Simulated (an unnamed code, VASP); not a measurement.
# CdS (Hawleyite) in two plane-wave programs

One calculation is typed for both programs; each brings its own data sets. How far apart do they land? The cell is taken from a series of runs on this material, whose earlier steps may have relaxed, scaled, displaced or heated it; both programs get it as it stands.

Main program and level: unnamed code; plane waves, with VASP 6.6.1 beside it; PBE0.

**1. The starting structure**

Symmetry: F-43m, No. 216, cubic system. The conventional cell has a = 5.916 Å, b = 5.916 Å, c = 5.916 Å, α = 90.00°, β = 90.00°, γ = 90.00°. Nearest to Cd lie 4 S at 2.56 Å. S has 4 Cd at 2.56 Å nearest. Farther neighbours and most contacts between anions are not listed.

Structure file:

```xyz
2
Lattice="0.0000 2.9582 2.9582 2.9582 0.0000 2.9582 2.9582 2.9582 0.0000" Properties=species:S:1:pos:R:3 pbc="T T T"
Cd    0.0000    0.0000    0.0000
S     1.4791    1.4791    1.4791
```

**2. VASP: single point, PBE0**

A single point takes one fixed geometry, so differences don't come from the geometry; what else differs is listed under the comparison.

Lines of VASP's logs that name or quote its potential files are left out.

The run reads the wave functions of an earlier VASP run, which isn't shown here.

Input file INCAR:

```
SYSTEM = CdS
PREC = Accurate
ENCUT = 400
EDIFF = 1E-06
NELM = 100
ISMEAR = 0
SIGMA = 0.02
LREAL = .FALSE.
ALGO = Normal
LHFCALC = .TRUE.
AEXX = 0.25
GGA = PE
LASPH = .TRUE.
NBANDS = 15
PRECFOCK = Fast
LORBIT = 11
LWAVE = .FALSE.
LCHARG = .FALSE.
KPAR = 8
ISIF = 2
```

Input file POSCAR:

```
CdS
1.0
    0.0000000000      2.9582000000      2.9582000000
    2.9582000000      0.0000000000      2.9582000000
    2.9582000000      2.9582000000      0.0000000000
Cd S
1 1
Direct
    0.0000000000      0.0000000000      0.0000000000
    0.2500000000      0.2500000000      0.2500000000
```

Input file KPOINTS:

```
Automatic mesh
0
Gamma
6 6 6
0 0 0
```

Potentials, in the order of the species: Cd and S (PBE family, release 64).

Launch:

```console
$ mpirun -np 8 vasp_std
```

Numbers of over 12 decimals in the logs are rounded to 6 here.

The log of the run:

```text
[banner, memory and clock lines left out]
running    8 mpi-ranks, on    1 nodes
 distrk:  each k-point on    1 cores,    8 groups
 distr:  one band on    1 cores,    1 groups

 POSCAR found type information on POSCAR CdS
 POSCAR found :  2 types and       2 ions
|                                                                             |
|           W    W    AA    RRRRR   N    N  II  N    N   GGGG   !!!           |
|           W    W   A  A   R    R  NN   N  II  NN   N  G    G  !!!           |
|           W    W  A    A  R    R  N N  N  II  N N  N  G       !!!           |
|           W WW W  AAAAAA  RRRRR   N  N N  II  N  N N  G  GGG   !            |
|           WW  WW  A    A  R   R   N   NN  II  N   NN  G    G                |
|           W    W  A    A  R    R  N    N  II  N    N   GGGG   !!!           |
|                                                                             |
|     For optimal performance we recommend to set                             |
|       NCORE = 2 up to number-of-cores-per-socket                            |
|     NCORE specifies how many cores store one orbital (NPAR=cpu/NCORE).      |
|     This setting can greatly improve the performance of VASP for DFT.       |
|     The default, NCORE=1 might be grossly inefficient on modern             |
|     multi-core architectures or massively parallel machines. Do your        |
|     Unfortunately you need to use the default for GW and RPA                |
|     calculations (for HF NCORE is supported but not extensively tested      |
|     yet).                                                                   |
|                                                                             |

 LDA part: xc-table for (Slater+PW92), standard interpolation
 found WAVECAR, reading the header
 POSCAR, INCAR and KPOINTS ok, starting setup
 FFT: planning ... GRIDC
 FFT: planning ... GRID_SOFT
 FFT: planning ... GRID
 reading WAVECAR
 the WAVECAR file was read successfully
 initial charge from wavefunction
 entering main loop
       N       E                     dE             d eps       ncg     rms          rms(c)
DAV:   1    -0.817542034907E+01   -0.81754E+01   -0.32733E-01   501   0.563E+00    0.159E+00
DAV:   2    -0.818212843201E+01   -0.67081E-02   -0.34465E-02   585   0.228E+00    0.975E-01
DAV:   3    -0.818117342798E+01    0.95500E-03   -0.30970E-03   613   0.666E-01    0.630E-01
DAV:   4    -0.818093629317E+01    0.23713E-03   -0.41935E-04   585   0.200E-01    0.384E-01
DAV:   5    -0.818088952148E+01    0.46772E-04   -0.77554E-05   578   0.709E-02    0.230E-01
DAV:   6    -0.818087448401E+01    0.15037E-04   -0.11333E-05   564   0.285E-02    0.135E-01
DAV:   7    -0.818086736564E+01    0.71184E-05   -0.23881E-06   543   0.135E-02    0.780E-02
DAV:   8    -0.818086474618E+01    0.26195E-05   -0.13468E-06   496   0.883E-03    0.453E-02
DAV:   9    -0.818086386197E+01    0.88421E-06   -0.49025E-07   387   0.542E-03
   1 F= -.81808639E+01 E0= -.81808639E+01  d E =-.150264E-28
```

Hardware: 8 MPI ranks of AMD EPYC 7R43 (Zen 3), shared host.

OUTCAR, selected parts (step 2):

```text
ion  position               nearest neighbor table
   1  0.000  0.000  0.000-   2 2.56   2 2.56   2 2.56   2 2.56
   2  0.250  0.250  0.250-   1 2.56   1 2.56   1 2.56   1 2.56

  LATTYP: Found a face centered cubic cell.
 ALAT       =     5.9164000000

 Subroutine GETGRP returns: Found 24 space group operations
 (whereof 24 operations were pure point group operations)

The static configuration has the point symmetry T_d .

 Found     16 irreducible k-points:

   k-points           NKPTS =     16   k-points in BZ     NKDIM =    216   number of bands    NBANDS=     15

   dimension x,y,z NGX =    28 NGY =   28 NGZ =   28
   dimension x,y,z NGXF=    56 NGYF=   56 NGZF=   56

   ENCUT  =  400.0 eV  29.40 Ry    5.42 a.u.   6.82  6.82  6.82*2*pi/ulx,y,z

   NELECT =      18.0000    total number of electrons

 k-points in reciprocal lattice and weights: Automatic mesh
   0.00000000  0.00000000  0.00000000       0.005
   0.16666667  0.00000000  0.00000000       0.037
   0.33333333  0.00000000  0.00000000       0.037
   0.50000000  0.00000000  0.00000000       0.019
   0.16666667  0.16666667  0.00000000       0.028
   0.33333333  0.16666667  0.00000000       0.111
   0.50000000  0.16666667  0.00000000       0.111
  -0.33333333  0.16666667  0.00000000       0.111
  -0.16666667  0.16666667  0.00000000       0.056
[...]
-0.33333333  0.33333333  0.16666667       0.111
  -0.33333333  0.50000000  0.16666667       0.056

  exchange ACFDT corr.  =         0.00000000  see jH, gK, PRB 81, 115126

 average (electrostatic) potential at core
       1 -32.7179       2 -85.3751

 E-fermi :   0.0993

 k-point     1 :       0.0000    0.0000    0.0000
  band No.  band energies     occupation
    ...
      5      -8.3978      2.00000
      6      -8.3978      2.00000
      7      -0.0525      2.00000
      8      -0.0525      2.00000
      9      -0.0525      2.00000
     10       2.6651      0.00000
     11       8.3773      0.00000
     12       8.3773      0.00000
     13       8.3773      0.00000
     14      13.1685      0.00000
    ...

 k-point     2 :       0.1667    0.0000    0.0000
  band No.  band energies     occupation
    ...
      5      -8.3981      2.00000
      6      -8.3981      2.00000
      7      -1.5579      2.00000
      8      -0.2592      2.00000
      9      -0.2592      2.00000
     10       3.8393      0.00000
     11       7.9896      0.00000
     12       8.7042      0.00000
     13       8.7042      0.00000
     14      12.5429      0.00000
    ...

 k-point     3 :       0.3333    0.0000    0.0000
  band No.  band energies     occupation
    ...
      5      -8.3843      2.00000
      6      -8.3528      2.00000
      7      -3.5677      2.00000
      8      -0.6362      2.00000
      9      -0.6362      2.00000
     10       4.6285      0.00000
     11       8.4815      0.00000
     12       8.9122      0.00000
     13       8.9122      0.00000
     14      12.7032      0.00000
    ...

  Total       -0.4102708     -0.4102708     -0.4102708     -0.0000000     -0.0000000     -0.0000000
  in kB      -12.6960506    -12.6960506    -12.6960506     -0.0000000     -0.0000000     -0.0000000
  external PRESSURE =     -12.6960506 kB  Pullay stress =       0.0000000 kB

  energy-cutoff  :      400.00
  volume of cell :       51.77
      direct lattice vectors                 reciprocal lattice vectors
     0.000000000  2.958200000  2.958200000    -0.169021702  0.169021702  0.169021702
     2.958200000  0.000000000  2.958200000     0.169021702 -0.169021702  0.169021702
     2.958200000  2.958200000  0.000000000     0.169021702  0.169021702 -0.169021702

 POSITION                                       TOTAL-FORCE (eV/Angst)
 -----------------------------------------------------------------------------------
      0.00000      0.00000      0.00000        -0.000000      0.000000      0.000000
      1.47910      1.47910      1.47910         0.000000     -0.000000     -0.000000
 -----------------------------------------------------------------------------------
    total drift:                                0.000069      0.000064      0.000047

  FREE ENERGIE OF THE ION-ELECTRON SYSTEM (eV)
  ---------------------------------------------------
  free  energy   TOTEN  =        -8.1808638620 eV

  energy  without entropy=       -8.1808638620  energy(sigma->0) =       -8.18086386

 total charge
# of ion       s       p       d       tot
------------------------------------------
    1        0.390   0.300   9.602  10.292
    2        1.312   2.414   0.000   3.727
--------------------------------------------------
tot          1.703   2.715   9.602  14.019

[... 3 further parts left out ...]
```

The run ends at a pressure of -1.27 GPa.

**3. The unnamed code: single point, PBE0**

The unnamed code runs on its default PAW (the set named soft_2) files.

The same cell, functional, mesh and smearing now go to the unnamed code, which takes its cutoff from its data sets.

Input file input.yaml:

```yaml
crystal:
  lattice:
    - [0.0, 2.9582, 2.9582]
    - [2.9582, 0.0, 2.9582]
    - [2.9582, 2.9582, 0.0]
  atoms:
    - { symbol: Cd, position: [0.0, 0.0, 0.0] }
    - { symbol: S, position: [0.25, 0.25, 0.25] }
kpoints:
  mp_grid: { grid: [6, 6, 6] }
  band_path:
    path:
      - [0.0, 0.0, 0.0]
      - [-0.5, -0.5, 0.0]
      - [-0.375, -0.375, 0.25]
      - [-0.375, 0.0, 0.375]
      - [0.0, 0.0, 0.5]
      - [-0.5, -0.25, 0.25]
    npoints: 1
hamiltonian:
  xc: pbe0
scf:
  occupations: { method: gaussian, width: 0.02 }
  n_extra_bands: 5
output:
  eigenvalues: true
  populations: true
  write_density: true
  write_potential: true
  elf: true
  volumetric_format: npy
```

Launch:

```console
$ dft run input.yaml --threads 8 --pin off --max-ram 16384MiB --backend cpu --events-out ev --progress --plain --runs-dir out
```

The log of the run:

```text
scf.n_extra_bands = 5 over 13 filled bands (N_el = 26.0): the run solves 18 bands
Engine: dft, aarch64-unknown-linux-gnu
Pseudopotentials: kind: paw
Pseudopotential: Cd, paw, valence charge 20, recommended cutoff 420 eV (normal), Cd.paw
Pseudopotential: S, paw, valence charge 6, recommended cutoff 420 eV (normal), S.paw
Functional definition: PBE0
  parameter a = 0.25
  parameter kappa = 0.804
  parameter beta = 0.066725
  exchange = (1 - a)*pbe_x(kappa = kappa, mu = beta*pi^2/3) + a*exact_x
  correlation = pbe_c(beta = beta)
Crystal: 2 atoms, lattice volume = 51.774 Å³
Basis set: ecut = 420 eV, 965 PW (Γ)
Bands: 18, of which v1, the nominal top of the filled ones, is band 13 counted from 1 (12 counted from 0)
Symmetry: 24 space group operations
Space group: F-43m (ITA 216), of the structure as read, at distance tolerance 3.7e-5 Å
k-points: 16 of 216 (time reversal used)
Non-local potential: Cd, projectors of the file, l = 0: 3, l = 1: 2, l = 2: 2, l = 3: 1
Non-local potential: S, projectors of the file, l = 0: 2, l = 1: 2, l = 2: 2
PAW form: soft (Blöchl's): semilocal exchange-correlation on the pseudo side does not see the compensation charge
PAW frozen core: Cd, regenerated for the run's functional, and the local potential with it (the file was generated under x = pbe(κ = 0.804, μ = 0.219515), c = pbe(β = 0.066725))
PAW frozen core: S, regenerated for the run's functional, and the local potential with it (the file was generated under x = pbe(κ = 0.804, μ = 0.219515), c = pbe(β = 0.066725))
PAW one-centre angular grid: Cd, 590 points (default); XC on 64 Gauss nodes
PAW one-centre angular grid: S, 110 points (default); XC on 64 Gauss nodes
Initial density: superposition of atomic densities (neutral atoms: chi_scale 0, normalization atom), corrected by the library's trained network
Initial wavefunctions: pseudopotential atomic-orbital guess
Functional: x = pbe(κ = 0.804, μ = 0.219515), c = pbe(β = 0.066725), warm-up for x = 0.75 pbe(κ = 0.804, μ = 0.219515) + 0.25 exact, c = pbe(β = 0.066725)
SCF iter   1: F=—  HF=-9157.824173 eV  |F-HF|=—  |Δ(HF+E_count)|=         —  Δρ=1.04e-3  dr2=6.50e-4  ethr=1.77e-3  ⟨swp⟩=9.4  Hψ=1401  notcnv=0
preconditioner: auto → none  [insulator: Δε(μ)=1.040 eV  Ē_g=12.958 eV  σ=0.020 eV  W_gap=1.00  n_scr=14 (ndim 8)  ℏωp=21.9 eV  f_vac=0.139  D(μ)=0.00/eV (n_scr^D=0)]
iter 2 solved again at ethr=5.22e-8 eV; its pass at ethr=2.50e-6 eV (dr2=1.36e-5 eV) is discarded
SCF iter   2: F=-9157.824186 eV  HF=-9157.824152 eV  |F-HF|=3.38e-5  |Δ(HF+E_count)|=   2.07e-5  Δρ=2.06e-4  dr2=1.35e-5  ethr=5.22e-8  ⟨swp⟩=3.1  Hψ=1385  notcnv=0  defer=2
SCF 1 stopped early in 2 iterations: F = -9157.824186 eV  dr2 = 1.35e-5
  greatest PAW one-centre occupation: 1.000 electrons in one spin orbital (limit 2), on the Cd atom at site 0 (counted from 0), in its partial waves of l = 0
Initial density: handed on by an earlier stage of this run
Initial wavefunctions: those handed on with the density
Functional: x = 0.75 pbe(κ = 0.804, μ = 0.219515) + 0.25 exact, c = pbe(β = 0.066725)
Frozen-core exchange: fock
SCF iter   1: F=—  HF=-9161.723491 eV  |F-HF|=—  |Δ(HF+E_count)|=         —  Δρ=6.03e-3  dr2=1.43e-2  ethr=5.20e-7  ⟨swp⟩=7.3  Hψ=1436  notcnv=0
preconditioner: auto → none  [insulator: Δε(μ)=2.616 eV  Ē_g=15.780 eV  σ=0.020 eV  W_gap=1.00  n_scr=14 (ndim 8)  ℏωp=21.9 eV  f_vac=0.138  D(μ)=0.00/eV (n_scr^D=0)]
SCF iter   2: F=—  HF=-9161.719805 eV  |F-HF|=—  |Δ(HF+E_count)|=   3.69e-3  Δρ=2.31e-3  dr2=2.74e-3  ethr=5.20e-7  ⟨swp⟩=4.0  Hψ=922  notcnv=0
SCF iter   3: F=—  HF=-9161.729766 eV  |F-HF|=—  |Δ(HF+E_count)|=   9.96e-3  Δρ=1.65e-3  dr2=1.10e-3  ethr=5.20e-7  ⟨swp⟩=4.2  Hψ=933  notcnv=0
SCF iter   4: F=—  HF=-9161.729512 eV  |F-HF|=—  |Δ(HF+E_count)|=   2.54e-4  Δρ=3.51e-4  dr2=8.33e-5  ethr=5.20e-7  ⟨swp⟩=3.0  Hψ=688  notcnv=0
SCF iter   5: F=—  HF=-9161.729758 eV  |F-HF|=—  |Δ(HF+E_count)|=   2.45e-4  Δρ=2.35e-4  dr2=2.74e-5  ethr=1.60e-7  ⟨swp⟩=3.1  Hψ=648  notcnv=0
SCF iter   6: F=-9161.729751 eV  HF=-9161.729751 eV  |F-HF|=7.09e-8  |Δ(HF+E_count)|=   6.57e-6  Δρ=3.24e-5  dr2=3.45e-6  ethr=9.29e-8  ⟨swp⟩=3.0  Hψ=581  notcnv=0
SCF 2 stopped early in 6 iterations: F = -9161.729751 eV  dr2 = 3.45e-6
  greatest PAW one-centre occupation: 1.001 electrons in one spin orbital (limit 2), on the Cd atom at site 0 (counted from 0), in its partial waves of l = 1
hybrid outer 1: dexx = +1.187e-2 eV, tail = 2.91e-5 eV
Frozen-core exchange: fock
SCF iter   1: F=—  HF=-9161.729844 eV  |F-HF|=—  |Δ(HF+E_count)|=         —  Δρ=5.92e-5  dr2=9.18e-7  ethr=5.60e-7  ⟨swp⟩=4.6  Hψ=708  notcnv=0
preconditioner: auto → none  [insulator: Δε(μ)=2.698 eV  Ē_g=15.730 eV  σ=0.020 eV  W_gap=1.00  n_scr=14 (ndim 8)  ℏωp=21.9 eV  f_vac=0.146  D(μ)=0.00/eV (n_scr^D=0)]
iter 2 solved again at ethr=2.86e-10 eV; its pass at ethr=3.23e-9 eV (dr2=7.42e-8 eV) is discarded
SCF iter   2: F=—  HF=-9161.729844 eV  |F-HF|=—  |Δ(HF+E_count)|=   1.48e-7  Δρ=1.63e-5  dr2=1.25e-7  ethr=2.86e-10  ⟨swp⟩=2.2  Hψ=1186  notcnv=0
SCF iter   3: F=-9161.729844 eV  HF=-9161.729844 eV  |F-HF|=1.75e-8  |Δ(HF+E_count)|=   1.99e-7  Δρ=6.08e-6  dr2=2.29e-8  ethr=2.85e-10  ⟨swp⟩=3.1  Hψ=700  notcnv=0  defer=1
SCF 3 converged in 3 iterations: F = -9161.729844 eV  dr2 = 2.29e-8
hybrid outer 2: dexx = +4.452e-7 eV, tail = 7.66e-8 eV, Δε = 2.97e-3 eV (about 1.80e-4 eV left of the loop's levels)
NSCF: frozen V_eff on 6 k-points
hybrid SCF converged: 2 outer / 9 inner (+2 warm-up), last move |dexx| = 4.45e-7 eV, tail = 7.66e-8 eV
Stability not checked: this state was not tested for a lower state beside it, because the functional holds exact exchange (a hybrid, or Hartree-Fock), whose exchange loop this test does not read (fock_operator; see scf.lower_state_search)
Free energy (F): -9161.729844 eV
Frozen-core exchange: fock
Harris-Foulkes:  -9161.729844 eV  (|F-HF|=1.75e-8)
Internal energy: -9161.729844 eV  (E = F + TS)
E sigma→0 (E₀):  -9161.729844 eV
Fermi energy:    6.672714 eV
--- Per-component energies (eV) ---
  E_band       = -593.750649
  E_kinetic    = 611.814977
  E_local      = -4078.773563  (includes V_loc(G=0)·N_el)
  E_nonlocal   = 62.812633
  E_hartree    = 1872.164317
  E_xc         = -210.467853
  E_vxc        = -237.715968  (∫ρ·V_xc dr)
  E_exx        = -110.381951  (= α·E_x^exact, valence–valence)
  E_paw        = -4641.349531  (= ΣΔE_a)
  E_vpaw       = -475.458222  (= ΣTr[D̂ρ^β])
  E_aug_tail   = 0.000016  (compensation charges beyond the density's cutoff)
  E_ewald      = -2666.850774
  E_core_change = -0.698114  (= ΣΔE_core)
  E_smearing   = -0.000000  (= −TS)
  E_closure    = 0.000000  (closes the sum)
  Σ components = -9161.729844   (vs F -9161.729844, Δ=0.00e0)
--- Band table (eV; the first three rows and the last of 16) ---
  k-point 0: bands = [... 9 lower, -3.0645, 5.3236, 5.3236, 5.3236, 8.0217, 13.7401, 13.7401, 13.7401, ... 1 higher]
  k-point 1: bands = [... 9 lower, -3.0654, 3.8189, 5.1162, 5.1162, 9.1983, 13.3450, 14.0650, 14.0650, ... 1 higher]
  k-point 2: bands = [... 9 lower, -3.0173, 1.8104, 4.7384, 4.7384, 9.9946, 13.8258, 14.2747, 14.2747, ... 1 higher]
  k-point 15: bands = [... 9 lower, -2.4819, 1.3300, 3.1552, 3.1596, 11.7177, 12.2666, 15.3540, 15.4862, ... 1 higher]
--- Löwdin populations: 2 sites ---
  site symbol       q [e]
     0     Cd     18.6873
     1      S      7.1318
  spilling = 0.006959 (of n_electrons = 26.000000)
```

Wall time 11 s (8 threads of Arm Neoverse V2, shared host); peak memory 1.6 GiB.

**4. Comparison**

Known differences besides the potentials themselves: exact exchange at q = 0 is treated differently, which shows on coarse meshes; VASP keeps PBE cores, the unnamed code makes them for the functional; the data sets hold 26 valence electrons in the unnamed code (on its default PAW (the set named soft_2) files) and 18 in VASP; the cutoff is 420 eV in the unnamed code and 400 eV in VASP; VASP takes a coarser grid for exact exchange (PRECFOCK = Fast). Total energies have different zeros and are not compared.

The two programs side by side:

```
              quantity  unnamed  VASP  difference
gap on the k mesh (eV)   2.698  2.718      -0.020
```

A gap on the mesh is an upper bound, since the band edges may lie between its points.

**5. Outcome**

```json
{"difference in gap on the k mesh (single point, PBE0)": "-0.020 eV"}
```

**Reading.** The difference in gap on the k mesh is -0.020 eV (single point, PBE0), within the 0.08 eV picked in this series as the mark of a large difference. The data sets hold unlike numbers of valence electrons (26 in the unnamed code and 18 in VASP), so part of the differences may come from the potentials. How closely two codes agree says nothing of how well the functional describes the real material.

[Lines on the potential files, build, host, timing and source positions are cut from VASP's logs without a mark.]

[Logs are printed without paths, hosts, clocks, repeated set-up lines and the standing remarks that a program may print on its own settings, such as how far it seeks lower states.]

[Hosts, paths, dates, database ids (printed as entryN), source tags and the programs' standing remarks are cut or masked in the printed files.]

[VASP runs that did not converge can be left out without a line of their own.]
